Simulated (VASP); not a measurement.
Write the native input for VASP 6.6.1 that does the following.

```
Task                   : single point
Functional             : PBEsol
Potentials or basis    : VASP PAW PBE potentials, release 64 (Bi_d, La, Cl, O)
Cutoff                 : 520 eV
k mesh                 : 7 × 7 × 3
Occupations            : fermi-dirac, width 0.05 eV
Spin                   : no spin polarisation
Dipole correction      : no
Further INCAR settings : ALGO = Normal; EDIFF = 1e-06; NBANDS = 46
```

The structure of LaBi2ClO4 lies in POSCAR:

```
LaBi2ClO4
1.0
    4.0671305285      0.0000000000      0.0000000000
    0.0000000000      4.0671305285      0.0000000000
    0.0000000000      0.0000000000      9.5162351000
Bi La Cl O
2 1 1 4
Direct
    0.5000000000      0.5000000000      0.7216230000
    0.5000000000      0.5000000000      0.2783770000
    0.0000000000      0.0000000000      0.0000000000
    0.0000000000      0.0000000000      0.5000000000
    0.5000000000      0.0000000000      0.8383440000
    0.5000000000      0.0000000000      0.1616560000
    0.0000000000      0.5000000000      0.8383440000
    0.0000000000      0.5000000000      0.1616560000
```

One way to write it, as run:

INCAR

```
SYSTEM = LaBi2ClO4
  PREC = Accurate
  ENCUT = 520
  EDIFF = 1E-6
  ISMEAR = -1
  SIGMA = 0.05
  LREAL = .FALSE.
  LASPH = .TRUE.
  NELM = 80
  ALGO = Normal
  ISIF = 2
  LWAVE = .FALSE.
  LCHARG = .FALSE.
  GGA = PS
  NBANDS = 46
```

KPOINTS

```
Automatic mesh
0
G
  7 7 3
  0 0 0
```

Potentials or basis: VASP PAW PBE potentials, release 64 (Bi_d, La, Cl, O).

Launch:

```console
$ cat potpaw_PBE.64/Bi_d/POTCAR potpaw_PBE.64/La/POTCAR potpaw_PBE.64/Cl/POTCAR potpaw_PBE.64/O/POTCAR > POTCAR
$ mpirun -np 1 vasp_std > vasp.out
```

It gave:

```
Pressure               : -8.9 GPa
Largest force          : 1.004 eV/Å
Band gap on the k mesh : 1.24 eV (least direct gap 1.40 eV)
```

Caveat: the cell stands under tension; the PAW data sets were made with another functional, which shifts forces and pressure a little; spin-orbit coupling is left out, which moves the levels of the heavy elements.

Wall time 2.3 min on 1 thread of Intel(R) Xeon(R) 6975P-C (Granite Rapids), on a shared host, peak memory 0.33 GiB.
